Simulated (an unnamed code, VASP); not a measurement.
# Cross-check of TiS2 between VASP and the unnamed code, part 2 of 2

One calculation is typed for both programs; each brings its own data sets. How far apart do they land? The cell is taken from a series of runs on this material, whose earlier steps may have relaxed, scaled, displaced or heated it; both programs get it as it stands.

VASP 6.6.1 and the unnamed code.

So far: Starting point; VASP: zone-centre phonons, PBE with D3(BJ).

### 3. The unnamed code: zone-centre phonons, PBE with D3(BJ)

Level of this step: the unnamed code beside VASP: Kohn-Sham DFT, plane waves, PBE with D3(BJ) (unnamed code).

The unnamed code runs on its PAW soft_1 files.

The same cell, functional, mesh and smearing now go to the unnamed code, which takes its cutoff from its data sets.

File input.yaml:

```yaml
crystal:
  lattice:
    - [3.3586063154, 0.0, 0.0]
    - [-1.6793031577, 2.9086383904, 0.0]
    - [0.0, 0.0, 5.5783751702]
  atoms:
    - { symbol: S, position: [0.3333333331, 0.6666666669, 0.2564944723] }
    - { symbol: S, position: [0.6666666669, 0.3333333331, 0.7435055277] }
    - { symbol: Ti, position: [0.0, 0.0, 0.0] }
kpoints:
  mp_grid: { grid: [15, 15, 8] }
hamiltonian:
  xc: pbe
  dispersion: d3bj
  pseudopotentials: { kind: paw, paw: { folder: soft_1 } }
scf:
  occupations: { method: methfessel_paxton, width: 0.2 }
output:
  eigenvalues: true
phonons:
  method: dfpt
```

Launch:

```bash
$ dft run input.yaml --threads 4 --pin off --max-ram 10240MiB --backend cpu --events-out ev --progress --plain --runs-dir out
```

Numbers of over 12 decimals in the logs are rounded to 6 here.

The log of the run:

```text
Engine: dft, x86_64-unknown-linux-gnu
Pseudopotentials: kind: paw
Pseudopotential: S, paw, valence charge 6, recommended cutoff 420 eV (normal), soft_1/S.paw
Pseudopotential: Ti, paw, valence charge 12, recommended cutoff 420 eV (normal), soft_1/Ti.paw
Functional definition: PBE
  parameter kappa = 0.804
  parameter beta = 0.066725
  exchange = pbe_x(kappa = kappa, mu = beta*pi^2/3)
  correlation = pbe_c(beta = beta)
Crystal: 3 atoms, lattice volume = 54.495 Å³
Basis set: ecut = 420 eV, 1099 PW (Γ), exchange–correlation on 48×48×80 points (8 copies of the dense FFT grid, shifted against one another)
Bands: 16, of which v1, the nominal top of the filled ones, is band 12 counted from 1 (11 counted from 0)
Symmetry: 12 space group operations
k-points: 488 of 1800 (irreducible under 2 space group operations, time reversal used)
Non-local potential: S, projectors of the file, l = 0: 2, l = 1: 2, l = 2: 1
Non-local potential: Ti, projectors of the file, l = 0: 3, l = 1: 2, l = 2: 3, l = 3: 1
PAW form: soft (Blöchl's): semilocal exchange-correlation on the pseudo side does not see the compensation charge
PAW one-centre angular grid: S, 110 points (default); XC on 64 Gauss nodes
PAW one-centre angular grid: Ti, 590 points (default); XC on 64 Gauss nodes
Initial density: superposition of atomic densities (chi_scale 0.1, normalization cell, long waves kept (reshape's long-wave potential 0.06 eV rms))
Initial wavefunctions: pseudopotential atomic-orbital guess
Functional: x = pbe(κ = 0.804, μ = 0.219515), c = pbe(β = 0.066725)
SCF iter   1: F=—  HF=-4310.613139 eV  |F-HF|=—  |Δ(HF+E_count)|=         —  Δρ=9.20e-2  dr2=1.44e1  ethr=3.10e-3  ⟨swp⟩=5.5  Hψ=42238  notcnv=0
preconditioner: auto → Kerker (q_TF=auto, 2.380 Å⁻¹)  [metal: Δε(μ)=0.005 eV  Ē_g=6.525 eV  σ=0.200 eV  W_gap=0.02  n_scr=10 (ndim 8)  ℏωp=20.1 eV  f_vac=0.000  D(μ)=1.37/eV (n_scr^D=2)]
SCF iter   2: F=—  HF=-4309.500562 eV  |F-HF|=—  |Δ(HF+E_count)|=    1.11e0  S|Δr|=    0.00e0  Δρ=4.76e-2  dr2=4.75e0  ethr=3.10e-3  ⟨swp⟩=2.7  Hψ=13982  notcnv=0
SCF iter   3: F=—  HF=-4308.862032 eV  |F-HF|=—  |Δ(HF+E_count)|=   6.39e-1  S|Δr|=    0.00e0  Δρ=9.97e-3  dr2=1.79e-1  ethr=3.10e-3  ⟨swp⟩=3.1  Hψ=13727  notcnv=0  defer=1
SCF iter   4: F=—  HF=-4308.839233 eV  |F-HF|=—  |Δ(HF+E_count)|=   2.28e-2  S|Δr|=    0.00e0  Δρ=3.84e-3  dr2=1.34e-2  ethr=7.44e-4  ⟨swp⟩=1.5  Hψ=11517  notcnv=0
SCF iter   5: F=—  HF=-4308.840844 eV  |F-HF|=—  |Δ(HF+E_count)|=   1.61e-3  S|Δr|=    0.00e0  Δρ=1.58e-3  dr2=1.99e-3  ethr=5.59e-5  ⟨swp⟩=2.0  Hψ=10757  notcnv=0
SCF iter   6: F=—  HF=-4308.841418 eV  |F-HF|=—  |Δ(HF+E_count)|=   5.74e-4  S|Δr|=    0.00e0  Δρ=4.74e-4  dr2=1.65e-4  ethr=8.31e-6  ⟨swp⟩=2.0  Hψ=10643  notcnv=0
SCF iter   7: F=—  HF=-4308.841458 eV  |F-HF|=—  |Δ(HF+E_count)|=   4.04e-5  S|Δr|=    0.00e0  Δρ=9.87e-5  dr2=7.98e-6  ethr=6.88e-7  ⟨swp⟩=2.3  Hψ=12210  notcnv=0
SCF iter   8: F=—  HF=-4308.841463 eV  |F-HF|=—  |Δ(HF+E_count)|=   5.18e-6  S|Δr|=    0.00e0  Δρ=2.17e-5  dr2=3.24e-7  ethr=3.32e-8  ⟨swp⟩=2.2  Hψ=11279  notcnv=0
SCF iter   9: F=—  HF=-4308.841464 eV  |F-HF|=—  |Δ(HF+E_count)|=   6.07e-7  S|Δr|=    0.00e0  Δρ=8.85e-6  dr2=6.13e-8  ethr=1.35e-9  ⟨swp⟩=2.0  Hψ=11480  notcnv=0
SCF iter  10: F=—  HF=-4308.841464 eV  |F-HF|=—  |Δ(HF+E_count)|=   2.58e-9  S|Δr|=    0.00e0  Δρ=9.94e-7  dr2=5.32e-10  ethr=2.55e-10  ⟨swp⟩=2.3  Hψ=10863  notcnv=0
SCF iter  11: F=—  HF=-4308.841464 eV  |F-HF|=—  |Δ(HF+E_count)|=  7.80e-10  S|Δr|=    0.00e0  Δρ=3.33e-7  dr2=6.86e-11  ethr=2.22e-12  ⟨swp⟩=2.4  Hψ=14494  notcnv=0
SCF iter  12: F=-4308.841464 eV  HF=-4308.841464 eV  |F-HF|=4.55e-12  |Δ(HF+E_count)|=  5.46e-11  S|Δr|=    0.00e0  Δρ=6.93e-8  dr2=2.92e-12  ethr=1.00e-12  ⟨swp⟩=7.3  Hψ=37155  notcnv=0
the search or the solves at the SCF's close seem to have found levels that the self-consistency loop had missed (the run counts 6). By its estimate they hold under 1e-12 electrons; where the run keeps them, the occupations were computed again with them
SCF 1 converged in 12 iterations: F = -4308.841464 eV  dr2 = 2.92e-12
  greatest PAW one-centre occupation: 0.999 electrons in one spin orbital (limit 2), on the Ti atom at site 2 (counted from 0), in its partial waves of l = 0
DFPT response loops at Γ: preconditioner auto → Kerker (q_TF=auto, 2.380 Å⁻¹) (partly filled bands, converged f_vac=0.004); β = 1.00, the filter's whole step (`scf.mixing.beta` (0.50) is not read by the response loops under this deck's `scf.mixing.preconditioner`; to damp them name `kerker` or `kerker_dos`, under which they read `scf.mixing.beta`, and type it under 1.00, their step now; both keys bind the ground state too); Broyden in place of MSR1
SCF converged after 12 iterations
Stability not checked: this state was not tested for a lower state beside it, because cold or Methfessel-Paxton smearing, or corrected tetrahedra, fill the levels in a way that the test cannot read (fill_not_monotonic; see scf.lower_state_search)
Free energy (F): -4308.841464 eV
Harris-Foulkes:  -4308.841464 eV  (|F-HF|=4.55e-12)
Internal energy: -4308.843498 eV  (E = F + TS)
E sigma→0 (E₀):  -4308.841972 eV
Entropy (-TS):   0.002034 eV (0.678 meV/atom)
Fermi energy:    8.494517 eV
--- Per-component energies (eV) ---
  E_band       = -198.656561
  E_kinetic    = 491.634357
  E_local      = -1567.266137  (includes V_loc(G=0)·N_el)
  E_nonlocal   = 128.211928
  E_hartree    = 625.892865
  E_xc         = -294.900936
  E_vxc        = -312.128886  (∫ρ·V_xc dr)
  E_paw        = -2257.952003  (= ΣΔE_a)
  E_vpaw       = -190.893472  (= ΣTr[D̂ρ^β])
  E_aug_tail   = -0.000073  (compensation charges beyond the density's cutoff)
  E_ewald      = -1433.246249
  E_disp       = -1.217249  (pairwise vdW)
  E_smearing   = 0.002034  (= −TS)
  E_closure    = 0.000000  (closes the sum)
  Σ components = -4308.841464   (vs F -4308.841464, Δ=0.00e0)
--- Band table (eV; the first three rows and the last of 488) ---
  k-point 0: bands = [... 8 lower, 5.7396, 8.5905, 8.6736, 8.6736, 9.0461, 9.0461, 9.3728, 11.9999]
  k-point 1: bands = [... 8 lower, 5.7479, 8.1225, 8.6374, 8.6374, 9.0434, 9.0434, 9.6254, 12.0567]
  k-point 2: bands = [... 8 lower, 5.7681, 7.2776, 8.5538, 8.5538, 9.0355, 9.0355, 9.8963, 12.1937]
  k-point 487: bands = [... 8 lower, 5.1297, 5.4486, 5.8635, 6.6704, 9.5273, 10.1570, 10.4165, 11.4717]
--- Phonons (Γ-DFPT): 4 representative perturbations + reference, on 488 of 1800 k-points (Σ response iterations 12) ---
  k mesh reduced under 2 symmetry operations, with k and −k counted as one. Each operation leaves every solved perturbation unchanged. A smaller set is not used because it would not reduce the number of displacements times k-points to solve
  ASR residual: 3.527e-5 → 0.000e0 eV/Å²; symmetrization residual: 6.801e-6 eV/Å²
  pairwise dispersion correction: d3bj (s6 = 1.0, s8 = 0.7875, a1 = 0.4289, a2_bohr = 4.4407), with the weights of each atom's references fixed at the reference crystal's, and the forces and stress that the weights' published response gives there kept as a pressure on the atom's counted neighbours (hamiltonian.dispersion)
  ASR residual per site (eV/Å²): 3.53e-5 3.53e-5 3.87e-6
  Γ frequencies (cm⁻¹): 0.00 0.00 0.00 166.14 166.14 241.99 241.99 339.88 378.61
  non-analytic LO–TO correction: not included (Born effective charges unavailable; polar crystals: no LO–TO splitting at Γ)
```

It took 99 s on 4 threads of Intel Xeon at 2.50GHz (Skylake/Cascade Lake), shared host; peak memory 1.5 GiB.

Reading the cycles: dr2 is the Hartree energy of the density residual (eV), the measure of convergence; HF is the Harris–Foulkes estimate of the energy, which meets the free energy F at convergence.

### 4. Differences

Known differences besides the potentials themselves: the cutoff is 420 eV in the unnamed code and 500 eV in VASP; the unnamed code takes the dispersion share of the force constants at frozen C6 weights, VASP differentiates the full forces; VASP uses finite displacements, the unnamed code perturbation theory. Total energies have different zeros and are not compared.

Compared:

```
                  quantity  unnamed  VASP  difference
optical mode 1 to 2 (cm⁻¹)   166.1  166.9     -0.46 %
optical mode 3 to 4 (cm⁻¹)   242.0  242.2     -0.08 %
     optical mode 5 (cm⁻¹)   339.9  339.9     +0.00 %
     optical mode 6 (cm⁻¹)   378.6  379.8     -0.32 %
```

Modes are paired by rising frequency, not by their patterns, so a pair may set unlike modes beside each other; they are those without the splitting of longitudinal modes.

### 5. Results

```json
{"r.m.s. difference of the optical zone-centre modes, each program's sorted by frequency (zone-centre phonons, PBE with D3(BJ))": "0.68 cm⁻¹"}
```

In words: The r.m.s. difference of the optical zone-centre modes, each program's sorted by frequency is 0.68 cm⁻¹ (zone-centre phonons, PBE with D3(BJ)). Such differences can come from data sets, numerical settings and the points named under the comparisons, not from the functional's error against experiment.

[Lines on the potential files, build, host, timing and source positions are cut from VASP's logs without a mark.]

[Logs are printed without paths, hosts, clocks, repeated set-up lines and the standing remarks that a program may print on its own settings, such as how far it seeks lower states.]

[Hosts, paths, dates, database ids (printed as entryN), source tags and the programs' standing remarks are cut or masked in the printed files.]

[VASP runs that did not converge can be left out without a line of their own.]
